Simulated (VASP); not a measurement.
# TiTe2 with r2SCAN + D4: from relaxation to properties, part 2 of 2

What structure does TiTe2 take at this level, and what are its properties? The cell is invented: it takes the structure of COD entry 1537865, TiS2 (space group 164 there), with some of its atoms replaced by other elements, volume scaled by an estimate. It may not be a known or stable phase. The atoms of the start are displaced at random from the sites of a P-3m1 cell.

VASP 6.6.1, plane waves and PAW; the level of theory is named at each step.

Still holding for the runs below: This run has no spin polarisation, although Ti can carry a moment. The k-mesh is coarse for a metal. Spin-orbit coupling is off here; with elements this heavy it splits and shifts levels by tenths of an eV or more.

So far. Step 5 (Bands along the symmetry lines (r2SCAN + D4)): There is no gap at this level. Step 6 (Total and projected DOS (r2SCAN + D4)): The finer mesh and the other smearing move the Fermi level by -0.00 eV from the 7×7×4 run, a small shift, which tests the Fermi level alone. Of the states within 0.3 eV of the Fermi level, the largest shares in the PAW spheres are Ti d 55 % and Te p 13 %. The rest lies in smaller channels or between the spheres.

## Step 7: Band structure (r2SCAN)

This step: r2SCAN, no spin polarisation; plane waves and PAW (Te, Ti_sv); invented cell (VASP 6.6.1).

File INCAR:

```
SYSTEM = TiTe2
PREC = Accurate
ENCUT = 400
EDIFF = 1E-06
NELM = 100
ISMEAR = 0
SIGMA = 0.05
LREAL = .FALSE.
ALGO = Normal
METAGGA = R2SCAN
LASPH = .TRUE.
NBANDS = 25
LORBIT = 11
LWAVE = .FALSE.
LCHARG = .FALSE.
```

File POSCAR:

```
TiTe2
1.0
    3.8009121500      0.0000000000      0.0000000000
   -1.9004560700      3.2916864800      0.0000000000
    0.0000000000      0.0000000000      6.5566842500
Te Ti
2 1
Direct
    0.6666666670      0.3333333330      0.7436600680
    0.3333333330      0.6666666670      0.2563399320
    0.0000000000      0.0000000000      0.0000000000
```

File KPOINTS:

```
Automatic mesh
0
Gamma
7 7 4
0 0 0
```

File KPOINTS_OPT:

```
Line mode
16
Line-mode
Reciprocal
  0.00000000   0.00000000   0.00000000 GAMMA
  0.50000000   0.00000000   0.00000000 M

  0.50000000   0.00000000   0.00000000 M
  0.33333333   0.33333333   0.00000000 K

  0.33333333   0.33333333   0.00000000 K
  0.00000000   0.00000000   0.00000000 GAMMA

  0.00000000   0.00000000   0.00000000 GAMMA
  0.00000000   0.00000000   0.50000000 A

  0.00000000   0.00000000   0.50000000 A
  0.50000000   0.00000000   0.50000000 L

  0.50000000   0.00000000   0.50000000 L
  0.33333333   0.33333333   0.50000000 H

  0.33333333   0.33333333   0.50000000 H
  0.00000000   0.00000000   0.50000000 A

  0.50000000   0.00000000   0.50000000 L
  0.50000000   0.00000000   0.00000000 M

  0.33333333   0.33333333   0.00000000 K
  0.33333333   0.33333333   0.50000000 H
```

Potentials, in the order of the species: Te and Ti_sv (PBE family, release 64).

Command:

```
$ mpirun -np 1 vasp_std
```

Wall time 8.7 min (1 MPI rank of Intel Xeon Platinum 8259CL at 2.50GHz (Skylake/Cascade Lake), shared host); peak memory 0.21 GiB.

This step gave:

```
SCF cycles              : 16
irreducible k-points    : 28
free energy (TOTEN)     : -66.2767 eV
energy at zero smearing : -66.2759 eV
pressure                : 0.8496 GPa
```

Electronic bands along the path, in eV, zero at the Fermi level; # counts the bands kept:

| point | #3 | #4 | #5 | #6 | #7 | #8 | #9 | #10 |
| --- | --- | --- | --- | --- | --- | --- | --- | --- |
| Γ | -2.09 | 0.28 | 0.33 | 0.33 | 0.45 | 0.81 | 0.81 | 3.09 |
| 0.47 of the way | -2.45 | -2.05 | -0.82 | -0.58 | 0.23 | 1.21 | 1.24 | 2.77 |
| M | -2.91 | -2.64 | -2.15 | -1.42 | 0.04 | 1.11 | 1.49 | 2.45 |
| 0.53 of the way | -2.95 | -2.90 | -2.51 | -2.33 | 0.80 | 1.18 | 1.43 | 2.29 |
| K | -3.94 | -2.67 | -2.59 | -2.59 | 0.98 | 1.40 | 1.40 | 2.01 |
| 0.47 of the way | -3.27 | -2.37 | -1.89 | -0.98 | 0.48 | 1.36 | 1.41 | 2.08 |
| Γ | -2.09 | 0.28 | 0.33 | 0.33 | 0.45 | 0.81 | 0.81 | 3.09 |
| 0.47 of the way | -2.06 | -1.05 | 0.32 | 0.32 | 0.69 | 0.69 | 0.96 | 3.25 |
| A | -2.03 | -2.03 | 0.32 | 0.32 | 0.55 | 0.55 | 1.09 | 3.45 |
| 0.47 of the way | -2.35 | -2.06 | -1.58 | -0.79 | 0.31 | 1.35 | 1.61 | 2.16 |
| L | -2.68 | -2.37 | -1.29 | -0.99 | -0.23 | 1.10 | 1.46 | 2.63 |
| 0.47 of the way | -2.85 | -2.75 | -1.98 | -1.60 | 0.38 | 1.17 | 1.35 | 2.33 |
| H | -4.05 | -3.40 | -2.02 | -2.02 | 0.99 | 1.05 | 1.05 | 2.85 |
| 0.53 of the way | -2.48 | -1.99 | -1.67 | -1.52 | 0.63 | 1.07 | 1.69 | 2.24 |
| A | -2.03 | -2.03 | 0.32 | 0.32 | 0.55 | 0.55 | 1.09 | 3.45 |
| jump to L | -2.68 | -2.37 | -1.29 | -0.99 | -0.23 | 1.10 | 1.46 | 2.63 |
| 0.47 of the way | -2.82 | -2.29 | -1.85 | -1.17 | -0.05 | 1.11 | 1.48 | 2.90 |
| M | -2.91 | -2.64 | -2.15 | -1.42 | 0.04 | 1.11 | 1.49 | 2.45 |
| jump to K | -3.94 | -2.67 | -2.59 | -2.59 | 0.98 | 1.40 | 1.40 | 2.01 |
| 0.53 of the way | -4.18 | -3.02 | -2.25 | -2.25 | 0.99 | 1.17 | 1.17 | 2.46 |
| H | -4.05 | -3.40 | -2.02 | -2.02 | 0.99 | 1.05 | 1.05 | 2.85 |

Of the projections kept (Te, Ti), the largest for each band there; the rest of the weight can lie on other orbitals:

| point | #3 | #4 | #5 | #6 | #7 | #8 | #9 | #10 |
| --- | --- | --- | --- | --- | --- | --- | --- | --- |
| Γ | Ti 0.60 | Te 0.97 | Ti 0.98 | Ti 0.98 | Ti 0.94 | Te 0.97 | Te 0.97 | Ti 0.54 |
| M | Te 0.92 | Te 0.57 | Ti 0.55 | Te 0.92 | Ti 0.85 | Ti 1.00 | Ti 0.98 | Ti 0.85 |
| K | Te 0.71 | Te 0.89 | Te 0.72 | Te 0.72 | Ti 0.97 | Ti 0.90 | Ti 0.90 | Ti 0.87 |
| Γ | Ti 0.60 | Te 0.97 | Ti 0.98 | Ti 0.98 | Ti 0.94 | Te 0.97 | Te 0.97 | Ti 0.54 |
| A | Ti 0.61 | Ti 0.61 | Ti 0.98 | Ti 0.98 | Te 0.97 | Te 0.97 | Ti 0.85 | Ti 0.53 |
| L | Te 0.58 | Te 0.50 | Te 0.92 | Te 0.91 | Ti 0.92 | Ti 1.00 | Ti 0.98 | Ti 0.70 |

There is no gap at this level.

Of the bands kept, 4 cross the Fermi level on this path.

## Step 8: Vibrations at Γ (r2SCAN + D4)

This step: r2SCAN with D4, no spin polarisation; plane waves and PAW (Te, Ti_sv); invented cell (VASP 6.6.1).

Zone-centre modes test whether the atoms sit at a minimum within this cell. IBRION = 6 takes the force constants from differences of forces between displaced cells, so the forces must be tight.

File INCAR:

```
SYSTEM = TiTe2
PREC = Accurate
ENCUT = 400
EDIFF = 1E-08
NELM = 100
ISMEAR = 1
SIGMA = 0.2
LREAL = .FALSE.
ALGO = Normal
METAGGA = R2SCAN
IVDW = 13
VDW_S6 = 1
VDW_S8 = 0.6018749
VDW_A1 = 0.51559235
VDW_A2 = 5.77342911
LASPH = .TRUE.
NBANDS = 18
LORBIT = 11
LWAVE = .FALSE.
LCHARG = .FALSE.
IBRION = 6
NFREE = 2
POTIM = 0.015
ISIF = 2
NSW = 1
```

POSCAR is that of step 7.

File KPOINTS:

```
Automatic mesh
0
Gamma
12 12 6
0 0 0
```

Command:

```
$ mpirun -np 1 vasp_std
```

Run time: 42 min. Hardware: 1 MPI rank; peak memory 0.71 GiB.

The run was stopped at its time limit, by a STOPCAR file.

More ranks or a longer limit would be the way on.

## Step 9: Outcome

```json
{
  "relaxed volume": "27.34 Å³/atom",
  "relaxed conventional cell a, b, c": "3.801, 3.801, 6.557 Å; angles 90.0, 90.0, 120.0°",
  "space group after relaxing, within 0.02 Å (lengths above averaged to it)": "P-3m1 (No. 164)",
  "band gap": "none, a metal",
  "DOS at the Fermi level": "1.04 states/eV/cell",
  "band gap (r2SCAN)": "none, a metal"
}
```

With r2SCAN + D4, TiTe2 relaxes to 27.34 Å³/atom in space group P-3m1 and comes out as a metal. Not obtained: vibrations at Γ (r2SCAN + D4), because the run hit its time limit. Bands along the symmetry lines (r2SCAN + D4): Of the bands kept, 4 cross the Fermi level on this path. Band structure (r2SCAN): Of the bands kept, 4 cross the Fermi level on this path. The other levels ran on the cell relaxed with r2SCAN + D4, and without spin-orbit coupling unless named. Spin-orbit coupling is left out, and with elements this heavy it would split and shift bands near the Fermi level. The k-sampling is coarse for a metal, so the Fermi level, pressures and the shape of the cell carry errors. Magnetism was not tested. No search among competing phases was made. All values are for a static lattice at zero temperature.

[Lines on the potential files, build, host, timing and source positions are cut from VASP's logs without a mark.]

[Logs are printed without paths, hosts, clocks, repeated set-up lines and the standing remarks that a program may print on its own settings, such as how far it seeks lower states.]

[Hosts, paths, dates, database ids (printed as entryN), source tags and the programs' standing remarks are cut or masked in the printed files.]

[A measured line is paired with the nearest computed mode of its activity, which favours agreement.]

[In band tables of VASP the shares of atoms and orbitals are scaled to a sum of 1 inside the atoms' spheres.]
